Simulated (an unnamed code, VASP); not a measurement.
# CO2 in two plane-wave programs

One calculation is typed for both programs; each brings its own data sets. How far apart do they land? The cell is taken from a series of runs on this material, whose earlier steps may have relaxed, scaled, displaced or heated it; both programs get it as it stands. Other levels of theory on this material are compared in a session of their own.

Main program and level: unnamed code; plane waves, with VASP 6.6.1 beside it; PBE.

### 1. The structure

It takes space group I-42d (No. 122, tetragonal). The conventional cell has a = 3.949 Å, b = 3.949 Å, c = 6.028 Å, α = 90.00°, β = 90.00°, γ = 90.00°. Nearest to C lie 4 O at 1.40 Å. Nearest to O lie 2 C at 1.40 Å. Farther neighbours and most contacts between anions are not listed.

Structure file:

```cif
data_structure
_symmetry_space_group_name_H-M 'I-42d'
_symmetry_Int_Tables_number 122
_cell_length_a 3.9495
_cell_length_b 3.9495
_cell_length_c 6.0281
_cell_angle_alpha 90.000
_cell_angle_beta 90.000
_cell_angle_gamma 90.000
_cell_volume 94.03
loop_
_atom_site_label
_atom_site_type_symbol
_atom_site_symmetry_multiplicity
_atom_site_Wyckoff_symbol
_atom_site_fract_x
_atom_site_fract_y
_atom_site_fract_z
_atom_site_occupancy
C1 C 4 a 0.00000 0.50000 0.25000 1
O1 O 8 d 0.75000 0.33480 0.37500 1
```

### 2. The unnamed code: relaxation of cell and atoms, PBE

The unnamed code runs on its default PAW (the set named soft_2) files.

The relaxed volume is the usual yardstick between codes: in a stiff, nearly cubic crystal its relative difference is about their pressure difference at one cell divided by the bulk modulus.

input.yaml reads:

```yaml
crystal:
  lattice:
    - [-1.974727, 1.974727, 3.014058]
    - [1.974727, -1.974727, 3.014058]
    - [1.974727, 1.974727, -3.014058]
  atoms:
    - { symbol: C, position: [0.75, 0.25, 0.5] }
    - { symbol: C, position: [0.0, 0.0, 0.0] }
    - { symbol: O, position: [0.709798, 0.125, 0.084798] }
    - { symbol: O, position: [0.040202, 0.625, 0.915202] }
    - { symbol: O, position: [0.375, 0.290202, 0.415202] }
    - { symbol: O, position: [0.875, 0.959798, 0.584798] }
kpoints:
  mp_grid: { grid: [8, 8, 8] }
hamiltonian:
  xc: pbe
scf:
  occupations: { method: gaussian, width: 0.02 }
output:
  forces: true
  stress: true
  eigenvalues: true
relax:
  adjacent_minimum: "off"
  f_tol: 0.005
  max_steps: 60
  cell: { stress_tol: 0.03 }
```

Launch:

```sh
$ dft run input.yaml --threads 4 --pin off --max-ram 16384MiB --backend cpu --events-out ev --progress --plain --runs-dir out
```

Numbers of over 12 decimals in the logs are rounded to 6 here.

Output:

```text
Engine: dft, aarch64-unknown-linux-gnu
Pseudopotentials: kind: paw
Pseudopotential: C, paw, valence charge 4, recommended cutoff 420 eV (normal), C.paw
Pseudopotential: O, paw, valence charge 6, recommended cutoff 420 eV (normal), O.paw
Functional definition: PBE
  parameter kappa = 0.804
  parameter beta = 0.066725
  exchange = pbe_x(kappa = kappa, mu = beta*pi^2/3)
  correlation = pbe_c(beta = beta)
Crystal: 6 atoms, lattice volume = 47.014 Å³
Basis set: ecut = 420 eV, 919 PW (Γ), exchange–correlation on 60×60×60 points (8 copies of the dense FFT grid, shifted against one another)
Bands: 22, of which v1, the nominal top of the filled ones, is band 16 counted from 1 (15 counted from 0)
Symmetry: 8 space group operations
Space group: I-42d (ITA 122), of the structure as read, at distance tolerance 3.6e-5 Å
k-points: 59 of 512 (time reversal used)
Non-local potential: C, projectors of the file, l = 0: 2, l = 1: 2, l = 2: 1
Non-local potential: O, projectors of the file, l = 0: 2, l = 1: 2, l = 2: 1
PAW form: soft (Blöchl's): semilocal exchange-correlation on the pseudo side does not see the compensation charge
PAW one-centre angular grid: C, 110 points (default); XC on 64 Gauss nodes
PAW one-centre angular grid: O, 110 points (default); XC on 64 Gauss nodes
Initial density: superposition of atomic densities (neutral atoms: chi_scale 0, normalization atom), corrected by the library's trained network
Initial wavefunctions: pseudopotential atomic-orbital guess
Functional: x = pbe(κ = 0.804, μ = 0.219515), c = pbe(β = 0.066725)
SCF iter   1: F=—  HF=-2766.902298 eV  |F-HF|=—  |Δ(HF+E_count)|=         —  Δρ=5.87e-3  dr2=1.03e-2  ethr=1.77e-3  ⟨swp⟩=6.1  Hψ=5909  notcnv=0
preconditioner: auto → none  [insulator: Δε(μ)=7.768 eV  Ē_g=18.909 eV  σ=0.020 eV  W_gap=1.00  n_scr=14 (ndim 8)  ℏωp=30.6 eV  f_vac=0.039  D(μ)=0.00/eV (n_scr^D=0)  ε∞_Penn≈3.6]
SCF iter   2: F=—  HF=-2766.902658 eV  |F-HF|=—  |Δ(HF+E_count)|=   3.60e-4  Δρ=2.92e-3  dr2=1.49e-3  ethr=3.22e-5  ⟨swp⟩=2.1  Hψ=2713  notcnv=0  defer=117
SCF iter   3: F=—  HF=-2766.902774 eV  |F-HF|=—  |Δ(HF+E_count)|=   1.16e-4  Δρ=1.31e-3  dr2=1.70e-4  ethr=4.66e-6  ⟨swp⟩=2.0  Hψ=2125  notcnv=0  defer=117
SCF iter   4: F=—  HF=-2766.903063 eV  |F-HF|=—  |Δ(HF+E_count)|=   2.89e-4  Δρ=3.12e-4  dr2=1.03e-5  ethr=5.31e-7  ⟨swp⟩=3.0  Hψ=2280  notcnv=0  defer=117
SCF iter   5: F=—  HF=-2766.903086 eV  |F-HF|=—  |Δ(HF+E_count)|=   2.26e-5  Δρ=3.16e-5  dr2=1.31e-7  ethr=3.21e-8  ⟨swp⟩=2.7  Hψ=2239  notcnv=0  defer=117
SCF iter   6: F=-2766.903086 eV  HF=-2766.903086 eV  |F-HF|=2.60e-9  |Δ(HF+E_count)|=   4.31e-7  Δρ=2.45e-6  dr2=1.00e-9  ethr=3.13e-10  ⟨swp⟩=8.2  Hψ=5822  notcnv=0
SCF 1 converged in 6 iterations: F = -2766.903086 eV  dr2 = 1.00e-9
  greatest PAW one-centre occupation: 0.865 electrons in one spin orbital (limit 2), on the O atom at site 5 (counted from 0), in its partial waves of l = 0
relax step   1: F+E_penalty+E_count = -2766.90308630 eV  Δ(F+E_penalty+E_count) = +0.000e0 eV  max|allowed force component| = 1.630e-2 eV/Å  Δτ_max = 0.0000 Å  P = -0.450 GPa  Ω = 47.014 Å³  (6 SCF iters, dr2 threshold 1.00e-7 eV, accepted)
[...]
relax step   2: F+E_penalty+E_count = -2766.90452045 eV  Δ(F+E_penalty+E_count) = -1.434e-3 eV  max|allowed force component| = 5.870e-3 eV/Å  Δτ_max = 0.0020 Å  P = -0.208 GPa  Ω = 47.024 Å³  energy of the carried Pulay correction = -7.306e-5 eV  (4 SCF iters, dr2 threshold 6.00e-7 eV, accepted)
[...]
relax step   3: F+E_penalty+E_count = -2766.90495185 eV  Δ(F+E_penalty+E_count) = -4.314e-4 eV  max|allowed force component| = 4.417e-4 eV/Å  Δτ_max = 0.0012 Å  P = +0.021 GPa  Ω = 47.012 Å³  energy of the carried Pulay correction = +1.103e-5 eV  (4 SCF iters, dr2 threshold 6.00e-7 eV, accepted)
[...]
relax step   4: F+E_penalty+E_count = -2766.90496455 eV  Δ(F+E_penalty+E_count) = -1.271e-5 eV  max|allowed force component| = 1.231e-4 eV/Å  Δτ_max = 0.0000 Å  P = +0.022 GPa  Ω = 47.012 Å³  stress off target by 4.72e-2 GPa  SCF on the basis re-selected at this cell (its energy is not comparable with the rows above)  (5 SCF iters)
[...]
relax step   5: F+E_penalty+E_count = -2766.90486822 eV  Δ(F+E_penalty+E_count) = +9.634e-5 eV  max|allowed force component| = 4.756e-5 eV/Å  Δτ_max = 0.0003 Å  P = -0.015 GPa  Ω = 47.028 Å³  energy of the carried Pulay correction = -1.009e-4 eV  (3 SCF iters, dr2 threshold 5.58e-9 eV, accepted)
[...]
relax step   6: F+E_penalty+E_count = -2766.90498988 eV  Δ(F+E_penalty+E_count) = -1.217e-4 eV  max|allowed force component| = 8.431e-6 eV/Å  Δτ_max = 0.0000 Å  P = -0.011 GPa  Ω = 47.028 Å³  stress off target by 1.52e-2 GPa  SCF on the basis re-selected at this cell (its energy is not comparable with the rows above)  (4 SCF iters)
basis re-selected at this cell: Δ(F+E_penalty+E_count) = -1.217e-4 eV, ΔP = +0.004 GPa vs the last step (what re-selecting the basis moved, of the pressure what is left beyond the Pulay correction that the steps carried, after the strain that the cell walked since its last selection, with what the two solves' SCF thresholds leave and, on support functions, any second-order correction that the steps lacked; it is no m [...]
SCF converged after 4 iterations
Free energy (F): -2766.904990 eV
Harris-Foulkes:  -2766.904990 eV  (|F-HF|=6.37e-12)
Internal energy: -2766.904990 eV  (E = F + TS)
E sigma→0 (E₀):  -2766.904990 eV
Fermi energy:    8.814570 eV
--- Per-component energies (eV) ---
  E_band       = -115.708508
  E_kinetic    = 881.826488
  E_local      = -1773.821281  (includes V_loc(G=0)·N_el)
  E_nonlocal   = 244.161167
  E_hartree    = 590.309864
  E_xc         = -387.576944
  E_vxc        = -491.235122  (∫ρ·V_xc dr)
  E_paw        = -831.668835  (= ΣΔE_a)
  E_vpaw       = -157.269562  (= ΣTr[D̂ρ^β])
  E_aug_tail   = 0.010033  (compensation charges beyond the density's cutoff)
  E_ewald      = -1490.145482
  E_smearing   = -0.000000  (= −TS)
  E_closure    = 0.000000  (closes the sum)
  Σ components = -2766.904990   (vs F -2766.904990, Δ=0.00e0)
--- Forces (eV/Å), atoms counted from 1 ---
  atom   1  C     -0.00000000    -0.00000000     0.00000000
  atom   2  C     -0.00000000     0.00000000     0.00000000
  atom   3  O      0.00000000    -0.00000843     0.00000000
  atom   4  O     -0.00000000     0.00000843     0.00000000
  atom   5  O      0.00000843     0.00000000     0.00000000
  atom   6  O     -0.00000843     0.00000000     0.00000000
  max |Σ_I F_I| component: 1.25e-16 eV/Å
--- Stress (GPa, compression-positive) ---
       -0.008383      -0.000000       0.000000
       -0.000000      -0.008383      -0.000000
        0.000000      -0.000000      -0.015243
  P = ⅓ Tr σ = -0.0107 GPa (-0.107 kbar)
--- Band table (eV; the first three rows and the last of 59) ---
  k-point 0: bands = [... 12 lower, 3.7789, 4.0894, 4.0894, 4.5373, 12.6680, 14.0738, 14.2150, 14.2150, ... 2 higher]
  k-point 1: bands = [... 12 lower, 3.9033, 3.9082, 3.9944, 4.4003, 12.7897, 14.1642, 14.3991, 14.4405, ... 2 higher]
  k-point 2: bands = [... 12 lower, 3.7938, 3.7974, 4.2236, 4.3697, 13.0203, 14.0916, 14.8660, 14.9589, ... 2 higher]
  k-point 58: bands = [... 12 lower, 2.1295, 2.1295, 4.9611, 4.9611, 13.8950, 13.8950, 15.5679, 15.5679, ... 2 higher]
--- Relaxed structure (4 steps of the walk, 4 accepted, 2 SCFs on fresh bases) ---
  F+E_penalty+E_count = -2766.90498988 eV   max|allowed force component| = 8.431e-6 eV/Å   (the final SCF, on the basis selected at the relaxed cell)
  cell:  # Å, volume = 47.0280 Å³
    - [-1.982498, 1.982498, 2.991378]
    - [1.982498, -1.982498, 2.991378]
    - [1.982498, 1.982498, -2.991378]
  atoms:
    - { symbol: C, position: [0.750000, 0.250000, 0.500000] }
    - { symbol: C, position: [0, 0, 0] }
    - { symbol: O, position: [0.710703, 0.125000, 0.085703] }
    - { symbol: O, position: [0.039297, 0.625, 0.914297] }
    - { symbol: O, position: [0.375, 0.289297, 0.414297] }
    - { symbol: O, position: [0.875, 0.960703, 0.585703] }
```

The job ended after 9.9 s (4 threads of Arm Neoverse V1, shared host; peak memory 0.41 GiB).

The column dr2 measures how far the density is from self-consistency, as an energy; F and HF (Harris–Foulkes) agree once it is small.

### 3. VASP: relaxation of cell and atoms, PBE

The same cell, functional, mesh and smearing now go to VASP, with its own data sets.

Lines of VASP's logs that name or quote its potential files are left out.

INCAR reads:

```
SYSTEM = CO2
PREC = Accurate
ENCUT = 600
EDIFF = 1E-07
NELM = 120
ISMEAR = 0
SIGMA = 0.02
LREAL = .FALSE.
ALGO = Normal
GGA = PE
NBANDS = 22
LORBIT = 11
LWAVE = .FALSE.
LCHARG = .FALSE.
ISIF = 3
IBRION = 2
NSW = 80
EDIFFG = -0.005
LASPH = .TRUE.
GGA_COMPAT = .FALSE.
NELMIN = 4
EFERMI = MIDGAP
KPAR = 2
```

POSCAR reads:

```
CO2
1.0
   -1.9747270000      1.9747270000      3.0140580000
    1.9747270000     -1.9747270000      3.0140580000
    1.9747270000      1.9747270000     -3.0140580000
C O
2 4
Direct
    0.7500000000      0.2500000000      0.5000000000
    0.0000000000      0.0000000000      0.0000000000
    0.7097978410      0.1250000437      0.0847980506
    0.0402019931      0.6249997905      0.9152019494
    0.3749997905      0.2902019931      0.4152019494
    0.8749997905      0.9597978410      0.5847977974
```

KPOINTS reads:

```
Automatic mesh
0
Gamma
8 8 8
0 0 0
```

PAW data sets: C and O (PBE family, release 64).

Launch:

```sh
$ mpirun -np 2 vasp_std
```

Output:

```text
[banner, memory and clock lines left out]
running    2 mpi-ranks, on    1 nodes
 distrk:  each k-point on    1 cores,    2 groups
 distr:  one band on    1 cores,    1 groups

 POSCAR found type information on POSCAR C O
 POSCAR found :  2 types and       6 ions
 LDA part: xc-table for (Slater+PW92), standard interpolation
 POSCAR, INCAR and KPOINTS ok, starting setup
 FFT: planning ... GRIDC
 FFT: planning ... GRID_SOFT
 FFT: planning ... GRID
 WAVECAR not read
 entering main loop
       N       E                     dE             d eps       ncg     rms          rms(c)
DAV:   1     0.185890350296E+03    0.18589E+03   -0.20561E+04  2596   0.162E+03
DAV:   2    -0.379094838199E+02   -0.22380E+03   -0.21532E+03  3500   0.338E+02
DAV:   3    -0.463755205045E+02   -0.84660E+01   -0.84278E+01  3304   0.679E+01
DAV:   4    -0.464587261732E+02   -0.83206E-01   -0.83091E-01  3184   0.749E+00
DAV:   5    -0.464600492470E+02   -0.13231E-02   -0.13227E-02  3268   0.925E-01    0.129E+01
DAV:   6    -0.434799508736E+02    0.29801E+01   -0.89917E+00  3184   0.232E+01    0.522E+00
DAV:   7    -0.434612791319E+02    0.18672E-01   -0.68992E-01  3130   0.626E+00    0.290E+00
DAV:   8    -0.434509276433E+02    0.10351E-01   -0.79196E-02  3052   0.264E+00    0.516E-01
DAV:   9    -0.434485831134E+02    0.23445E-02   -0.18523E-02  3274   0.111E+00    0.199E-01
DAV:  10    -0.434487059012E+02   -0.12279E-03   -0.20515E-03  3112   0.373E-01    0.661E-02
DAV:  11    -0.434486743010E+02    0.31600E-04   -0.25433E-04  3250   0.124E-01    0.178E-02
DAV:  12    -0.434486827003E+02   -0.83993E-05   -0.20329E-05  3106   0.376E-02    0.505E-03
DAV:  13    -0.434486829793E+02   -0.27908E-06   -0.33976E-06  3250   0.137E-02    0.329E-03
DAV:  14    -0.434486830421E+02   -0.62748E-07   -0.43945E-07  3250   0.591E-03
   1 F= -.43448683E+02 E0= -.43448683E+02  d E =-.434487E+02
[...]
2 F= -.43449429E+02 E0= -.43449429E+02  d E =-.746115E-03
[...]
3 F= -.43449534E+02 E0= -.43449534E+02  d E =-.851386E-03
[...]
4 F= -.43450272E+02 E0= -.43450272E+02  d E =-.737275E-03
[...]
5 F= -.43450318E+02 E0= -.43450318E+02  d E =-.783454E-03
[...]
6 F= -.43450431E+02 E0= -.43450431E+02  d E =-.113303E-03
 trial-energy change:   -0.000113  1 .order   -0.000113   -0.000134   -0.000092
 step:   3.2353(harm=  3.2353)  dis= 0.00317  next Energy=   -43.450533 (dE=-0.215E-03)
 bond charge predicted
       N       E                     dE             d eps       ncg     rms          rms(c)
DAV:   1    -0.434512241616E+02   -0.79294E-03   -0.14036E-01  2596   0.290E+00    0.233E-01
DAV:   2    -0.434506540558E+02    0.57011E-03   -0.36587E-03  3202   0.470E-01    0.867E-02
DAV:   3    -0.434505494615E+02    0.10459E-03   -0.20707E-04  3208   0.109E-01    0.358E-02
DAV:   4    -0.434505313660E+02    0.18096E-04   -0.48429E-05  3268   0.575E-02    0.674E-03
DAV:   5    -0.434505307555E+02    0.61042E-06   -0.40245E-06  3028   0.163E-02    0.282E-03
DAV:   6    -0.434505305026E+02    0.25297E-06   -0.27478E-07  2790   0.431E-03    0.120E-03
DAV:   7    -0.434505304289E+02    0.73718E-07   -0.73477E-08  1544   0.224E-03
   7 F= -.43450530E+02 E0= -.43450530E+02  d E =-.212546E-03
 curvature:  -1.84 expect dE=-0.717E-05 dE for cont linesearch -0.314E-07
 trial: gam= 0.05060 g(F)=  0.201E-05 g(S)=  0.188E-05 ort =-0.161E-05 (trialstep = 0.145E+01)
 search vector abs. value=  0.411E-05
 reached required accuracy - stopping structural energy minimisation
```

Parts of OUTCAR (step 3):

```text
ion  position               nearest neighbor table
   1  0.750  0.250  0.500-   3 1.40   4 1.40   6 1.40   5 1.40
   2  0.000  0.000  0.000-   5 1.40   6 1.40   4 1.40   3 1.40
   3  0.710  0.125  0.085-   1 1.40   2 1.40
   4  0.040  0.625  0.915-   1 1.40   2 1.40
   5  0.375  0.290  0.415-   2 1.40   1 1.40
   6  0.875  0.960  0.585-   1 1.40   2 1.40

  LATTYP: Found a body centered tetragonal cell.
 ALAT       =     3.9494540000
 C/A-ratio  =     1.5263162959

 Subroutine GETGRP returns: Found  8 space group operations
 (whereof  4 operations were pure point group operations)

The static configuration has the point symmetry S_4 .
 The point group associated with its full space group is D_2d.

 Found     59 irreducible k-points:

   k-points           NKPTS =     59   k-points in BZ     NKDIM =     59   number of bands    NBANDS=     22

   dimension x,y,z NGX =    36 NGY =   36 NGZ =   36
   dimension x,y,z NGXF=    72 NGYF=   72 NGZF=   72

   ENCUT  =  600.0 eV  44.10 Ry    6.64 a.u.   8.21  8.21  8.21*2*pi/ulx,y,z

   NELECT =      32.0000    total number of electrons

 k-points in reciprocal lattice and weights: Automatic mesh
   0.00000000  0.00000000  0.00000000       0.002
   0.12500000 -0.00000000  0.00000000       0.016
   0.25000000 -0.00000000  0.00000000       0.016
   0.37500000 -0.00000000  0.00000000       0.016
   0.50000000 -0.00000000  0.00000000       0.008
   0.12500000  0.12500000  0.00000000       0.016
   0.25000000  0.12500000  0.00000000       0.031
   0.37500000  0.12500000  0.00000000       0.031
   0.50000000  0.12500000  0.00000000       0.031
[...]
-0.37500000 -0.37500000  0.37500000       0.004
   0.50000000  0.50000000  0.50000000       0.002

 average (electrostatic) potential at core
       1 -55.3039       2 -55.3039       3 -72.6816       4 -72.6816       5 -72.6816
       6 -72.6816

 E-fermi :   5.9144

 k-point     1 :       0.0000    0.0000    0.0000
  band No.  band energies     occupation
    ...
     12       0.9216      2.00000
     13       0.9216      2.00000
     14       1.2304      2.00000
     15       1.2304      2.00000
     16       1.6672      2.00000
     17       9.7281      0.00000
     18      11.1358      0.00000
     19      11.2787      0.00000
     20      11.2787      0.00000
     21      14.2990      0.00000
    ...

 k-point     2 :       0.1250   -0.0000    0.0000
  band No.  band energies     occupation
    ...
     12       0.7024      2.00000
     13       0.9080      2.00000
     14       1.1107      2.00000
     15       1.2742      2.00000
     16       1.5579      2.00000
     17       9.8774      0.00000
     18      11.2170      0.00000
     19      11.2920      0.00000
     20      11.5143      0.00000
     21      14.1037      0.00000
    ...

 k-point     3 :       0.2500   -0.0000    0.0000
  band No.  band energies     occupation
    ...
     12      -0.1275      2.00000
     13       0.5888      2.00000
     14       1.2345      2.00000
     15       1.3200      2.00000
     16       1.6690      2.00000
     17      10.1281      0.00000
     18      11.2869      0.00000
     19      11.3558      0.00000
     20      12.0771      0.00000
     21      13.9235      0.00000
    ...

  Total        0.0108026      0.0108026      0.0006200      0.0000000     -0.0000000      0.0000000
  in kB        0.3675197      0.3675197      0.0210924      0.0000000     -0.0000000      0.0000000
  external PRESSURE =       0.2520439 kB  Pullay stress =       0.0000000 kB

  energy-cutoff  :      600.00
  volume of cell :       47.09
      direct lattice vectors                 reciprocal lattice vectors
    -1.983062107  1.983062107  2.993808902     0.000000000  0.252135321  0.167011328
     1.983062107 -1.983062107  2.993808902     0.252135321  0.000000000  0.167011328
     1.983062107  1.983062107 -2.993808902     0.252135321  0.252135321  0.000000000

 POSITION                                       TOTAL-FORCE (eV/Angst)
 -----------------------------------------------------------------------------------
     -0.00000      1.98306      1.49690         0.000000      0.000000      0.000000
      0.00000     -0.00000      0.00000         0.000000      0.000000      0.000000
     -0.99153      1.32904      2.24536         0.000000     -0.003227      0.000000
      2.97459      0.65402     -0.74845         0.000000      0.003227      0.000000
      0.65402      0.99153      0.74845         0.003227      0.000000     -0.000000
      1.32904      0.99153      3.74226        -0.003227      0.000000      0.000000
 -----------------------------------------------------------------------------------
    total drift:                                0.000001      0.001082      0.002104

  FREE ENERGIE OF THE ION-ELECTRON SYSTEM (eV)
  ---------------------------------------------------
  free  energy   TOTEN  =       -43.4505304289 eV

  energy  without entropy=      -43.4505304289  energy(sigma->0) =      -43.45053043

 reached required accuracy - stopping structural energy minimisation

 total charge
# of ion       s       p       d       tot
------------------------------------------
    1        0.787   1.554   0.000   2.341
    2        0.787   1.554   0.000   2.341
    3        1.563   3.614   0.000   5.178
    4        1.563   3.614   0.000   5.178
    5        1.563   3.614   0.000   5.178
    6        1.563   3.614   0.000   5.178
--------------------------------------------------
tot          7.828  17.565   0.000  25.393

[... 3 further parts left out ...]
```

### 4. Comparison

Known differences besides the potentials themselves: the cutoff is 420 eV in the unnamed code and 600 eV in VASP; the unnamed code adds a Pulay correction to the stress that steers its cell, VASP none. Total energies have different zeros and are not compared.

The two programs side by side:

| quantity | unnamed code | VASP | difference |
| --- | --- | --- | --- |
| volume (Å³) | 47.03 | 47.09 | -0.14 % |
| edge a after relaxation, in the typed setting (Å) | 4.100 | 4.102 | -0.06 % |

### 5. Outcome

```json
{
 "difference in volume (relaxation of cell and atoms, PBE)": "-0.14 %"
}
```

**Reading.** The difference in volume is -0.14 % (relaxation of cell and atoms, PBE), within the 1.2 % picked in this series as the mark of a large difference, as far as the stopping tolerances let one tell. 4 further pairs of this series are not shown here. How closely two codes agree says nothing of how well the functional describes the real material.

[Lines on the potential files, build, host, timing and source positions are cut from VASP's logs without a mark.]

[Logs are printed without paths, hosts, clocks, repeated set-up lines and the standing remarks that a program may print on its own settings, such as how far it seeks lower states.]

[Hosts, paths, dates, database ids (printed as entryN), source tags and the programs' standing remarks are cut or masked in the printed files.]

[VASP runs that did not converge can be left out without a line of their own.]
